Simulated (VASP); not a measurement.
# TiRe (Pm-3m) in VASP: single point with r2SCAN

Aim: the single point of TiRe with r2SCAN.

All numbers are computed with VASP 6.6.1; they aren't measurements. Logs are shortened: lines on timing, memory, paths and dates and some standing lists are left out, and cuts for length are marked.

### 1 Starting point

The structure is cubic, space group Pm-3m (No. 221). The conventional cell has a = 3.103 Å, b = 3.103 Å, c = 3.103 Å, α = 90.00°, β = 90.00°, γ = 90.00°. Ti (site symmetry m-3m) has 8 Re at 2.69 Å as nearest neighbours. Re (site symmetry m-3m) is surrounded by 8 Ti at 2.69 Å.

The cell comes from a database or a generator and needn't be the stable form of this composition.

### 2 Single point, r2SCAN

Contents of POSCAR:

```
TiRe
1.0
    3.1032478877      0.0000000000      0.0000000000
    0.0000000000      3.1032478877      0.0000000000
    0.0000000000      0.0000000000      3.1032478877
Ti Re
1 1
Direct
    0.5000000000      0.5000000000      0.5000000000
    0.0000000000      0.0000000000      0.0000000000
```

Contents of INCAR.step1:

```
PREC = Accurate
ENCUT = 520
ISMEAR = 0
SIGMA = 0.1
LREAL = False
LASPH = True
NELM = 100
NBANDS = 16
GGA = PE
ALGO = Normal
EDIFF = 1E-4
LWAVE = True
LCHARG = False
```

Contents of INCAR.step2:

```
PREC = Accurate
ENCUT = 520
EDIFF = 1E-6
ISMEAR = 0
SIGMA = 0.1
LREAL = False
LASPH = True
NELM = 100
ALGO = Normal
ISIF = 2
LWAVE = False
LCHARG = False
METAGGA = R2SCAN
LMIXTAU = True
NBANDS = 16
ISTART = 1
```

Contents of KPOINTS:

```
regular mesh
0
Gamma
  18 18 18
```

Potentials or basis: VASP PAW PBE potentials, release 64 (Ti_sv, Re).

Run with:

```sh
$ cat potpaw_PBE.64/Ti_sv/POTCAR potpaw_PBE.64/Re/POTCAR > POTCAR
$ cp INCAR.step1 INCAR
$ mpirun -np 1 vasp_std > vasp.out
$ cp INCAR.step2 INCAR
$ mpirun -np 1 vasp_std > vasp.out
```

OUTCAR:

```text
PREC = Accurate
   ENCUT = 520
   EDIFF = 1E-6
   ISMEAR = 0
   LREAL = False
   LASPH = True
   NELM = 100
   ISIF = 2
   METAGGA = R2SCAN
   ISTART = 1

 ion  position               nearest neighbor table
   1  0.500  0.500  0.500-   2 2.69   2 2.69   2 2.69   2 2.69   2 2.69   2 2.69   2 2.69   2 2.69

   2  0.000  0.000  0.000-   1 2.69   1 2.69   1 2.69   1 2.69   1 2.69   1 2.69   1 2.69   1 2.69

  LATTYP: Found a simple cubic cell.
 ALAT       =     3.1032478877

  Lattice vectors:

 A1 = (   3.1032478877,   0.0000000000,   0.0000000000)
 A2 = (   0.0000000000,   3.1032478877,   0.0000000000)
 A3 = (   0.0000000000,   0.0000000000,   3.1032478877)

Analysis of symmetry for initial positions (statically):
=====================================================================
 Subroutine PRICEL returns:
 Original cell was already a primitive cell.

 Routine SETGRP: Setting up the symmetry group for a
 simple cubic supercell.

 Subroutine GETGRP returns: Found 48 space group operations
 (whereof 48 operations were pure point group operations)
 out of a pool of 48 trial point group operations.

The static configuration has the point symmetry O_h .

Analysis of symmetry for dynamics (positions and initial velocities):
=====================================================================
 Subroutine PRICEL returns:
 Original cell was already a primitive cell.

 Routine SETGRP: Setting up the symmetry group for a
 simple cubic supercell.

 Subroutine GETGRP returns: Found 48 space group operations
 (whereof 48 operations were pure point group operations)
 out of a pool of 48 trial point group operations.

The dynamic configuration has the point symmetry O_h .

 Subroutine INISYM returns: Found 48 space group operations
 (whereof 48 operations are pure point group operations),
 and found     1 'primitive' translations

----------------------------------------------------------------------------------------

                                     Primitive cell

  volume of cell :      29.8847

  direct lattice vectors                    reciprocal lattice vectors
     3.103247888  0.000000000  0.000000000     0.322243029  0.000000000  0.000000000
     0.000000000  3.103247888  0.000000000     0.000000000  0.322243029  0.000000000
     0.000000000  0.000000000  3.103247888     0.000000000  0.000000000  0.322243029

  length of vectors
     3.103247888  3.103247888  3.103247888     0.322243029  0.322243029  0.322243029

  position of ions in fractional coordinates (direct lattice)
     0.500000000  0.500000000  0.500000000
[... 80 lines left out ...]
   EDIFFG = 0.1E-04   stopping-criterion for IOM
   NSW    =      0    number of steps for IOM
   IBRION =     -1    ionic relax: 0-MD 1-quasi-New 2-CG
   NFREE  =      0    steps in history (QN), initial steepest desc. (CG)
   ISIF   =      2    stress and relaxation
   ISYM   =      2    0-nonsym 1-usesym 2-fastsym
   POTIM  = 0.5000    time-step for ionic-motion
   TEBEG  =    0.0;   TEEND  =   0.0 temperature during run
   PSTRESS=    0.0 pullay stress
   NELECT =      19.0000    total number of electrons
   NUPDOWN=      -1.0000    fix difference up-down
   EMIN   =  10.00;   EMAX   =-10.00  energy-range for DOS
   EFERMI =   0.00;   METHOD = LEGACY
   ISMEAR =     0;   SIGMA  =   0.10  broadening in eV -4-tet -1-fermi 0-gaus
   EFERMI_NEDOS =   21; number of points for ismear=-14 and -15
   IALGO  =     38    algorithm
   IMIX   =      4    mixing-type and parameters
     AMIX     =   0.40;   BMIX     =  1.00
     AMIX_MAG =   1.60;   BMIX_MAG =  1.00
  volume/ion in A,a.u.               =      14.94       100.84
  Fermi-wavevector in a.u.,A,eV,Ry     =   1.407698  2.660164 26.961499  1.981614
  Thomas-Fermi vector in A             =   2.529931
   LORBIT       =      0    0 simple, 1 ext, 2 COOP (PROOUT), +10 PAW based schemes
   METAGGA = R2SCAN    functional components
   LHFCALC =     F    Hartree Fock is set to
   AEXX    =    0.0000 exact exchange contribution
   IVDW    =     0    specifies the selected vdW correction
   LEPSILON=     F    determine dielectric tensor
   LRPA    =     F    only Hartree local field effects (RPA)
 non-spin polarized calculation
 Gauss-broadening in eV      SIGMA  =   0.10
  energy-cutoff  :      520.00
  volume of cell :       29.88
 maximum number of plane-waves:       840
 NGX is ok and might be reduce to    24
   NGX = 11   NGY = 11   NGZ = 11

 number of electron      19.0000001 magnetization

 Free energy of the ion-electron system (eV)
  ---------------------------------------------------
  ext. energy  EPLUGINS =         0.00000000
  ---------------------------------------------------
  free energy    TOTEN  =       -66.30280288 eV

  energy without entropy =      -66.29571164  energy(sigma->0) =      -66.29925726

 E-fermi :   8.1612     XC(G=0): -14.0681

 val. band max:        8.1539021451   @ k =   0.3889   0.3889   0.0000
 cond. band min:       8.1628017838   @ k =   0.4444   0.3889   0.2222
 fundamental gap:      0.0088996387
 Fermi energy:         8.1611736828

 k-point     1 :       0.0000    0.0000    0.0000
  band No.  band energies     occupation
      1     -50.1622      2.00000
      2     -25.2894      2.00000
      3     -25.2894      2.00000
      4     -25.2894      2.00000
      5       0.1098      2.00000
      6       3.8440      2.00000
[... 433 lines left out ...]
      3     -25.3102      2.00000
      4     -25.2840      2.00000
      5       2.4388      2.00000
      6       5.0472      2.00000
[... 8 lines left out ...]
     15      12.5088      0.00000
     16      14.3010      0.00000

 [... further k-points ...]

------------------------ aborting loop because EDIFF is reached ----------------------------------------

  FORCE on cell =-STRESS in cart. coord.  units (eV):
  Direction    XX          YY          ZZ          XY          YZ          ZX
  --------------------------------------------------------------------------------------
  -------------------------------------------------------------------------------------
  Total        0.1114612      0.1114612      0.1114612      0.0000000     -0.0000000      0.0000000
  in kB        5.9756471      5.9756471      5.9756471      0.0000000     -0.0000000      0.0000000
  external PRESSURE =       5.9756471 kB  Pullay stress =       0.0000000 kB

 VOLUME and BASIS-vectors are now :
 -----------------------------------------------------------------------------
  energy-cutoff  :      520.00
  volume of cell :       29.88
      direct lattice vectors                 reciprocal lattice vectors
     3.103247888  0.000000000  0.000000000     0.322243029  0.000000000  0.000000000
     0.000000000  3.103247888  0.000000000     0.000000000  0.322243029  0.000000000
     0.000000000  0.000000000  3.103247888     0.000000000  0.000000000  0.322243029

 POSITION                                       TOTAL-FORCE (eV/Angst)
 -----------------------------------------------------------------------------------
      1.55162      1.55162      1.55162         0.000000      0.000000      0.000000
      0.00000      0.00000      0.00000         0.000000      0.000000      0.000000
 -----------------------------------------------------------------------------------
    total drift:                                0.000000      0.000000     -0.000000

  FREE ENERGIE OF THE ION-ELECTRON SYSTEM (eV)
  ---------------------------------------------------
  free  energy   TOTEN  =       -66.3028028830 eV

  energy  without entropy=      -66.2957116426  energy(sigma->0) =      -66.29925726
```

OSZICAR.step1:

```text
N       E                     dE             d eps       ncg     rms          rms(c)
DAV:   1     0.125060475081E+03    0.12506E+03   -0.99611E+03 10568   0.148E+03
DAV:   2    -0.130495205326E+02   -0.13811E+03   -0.13356E+03 11288   0.526E+02
DAV:   3    -0.218759594479E+02   -0.88264E+01   -0.87352E+01 11024   0.876E+01
DAV:   4    -0.226965088587E+02   -0.82055E+00   -0.81597E+00  9704   0.176E+01
DAV:   5    -0.227861231158E+02   -0.89614E-01   -0.89582E-01 11128   0.592E+00    0.270E+01
DAV:   6    -0.216444620129E+02    0.11417E+01   -0.77721E+00 11552   0.304E+01    0.144E+01
DAV:   7    -0.213805182585E+02    0.26394E+00   -0.53251E+00 12968   0.342E+01    0.477E+00
DAV:   8    -0.210454742070E+02    0.33504E+00   -0.12489E+00 12144   0.124E+01    0.131E+00
DAV:   9    -0.210472844997E+02   -0.18103E-02   -0.57373E-02 10840   0.322E+00    0.840E-01
DAV:  10    -0.210464488368E+02    0.83566E-03   -0.78129E-03 11488   0.108E+00    0.127E-01
DAV:  11    -0.210466819484E+02   -0.23311E-03   -0.64645E-04  9488   0.285E-01    0.124E-01
DAV:  12    -0.210465089140E+02    0.17303E-03   -0.38660E-04  7008   0.208E-01    0.310E-02
DAV:  13    -0.210465100509E+02   -0.11369E-05   -0.25801E-05  3720   0.193E-01
   1 F= -.21046510E+02 E0= -.21042973E+02  d E =-.707374E-02
```

Run time: 5.1 min. Hardware: 1 thread of Intel Xeon Platinum 8488C (Sapphire Rapids), shared host; peak memory 0.24 GiB.

Results:

```
Free energy            : -66.3028 eV
Pressure               : 0.6 GPa
Band gap on the k mesh : none (metal or under the smearing width)
```

Caveat: the PAW data sets were made with another functional, which shifts forces and pressure a little. Spin-orbit coupling is left out, which matters for the levels of Re.
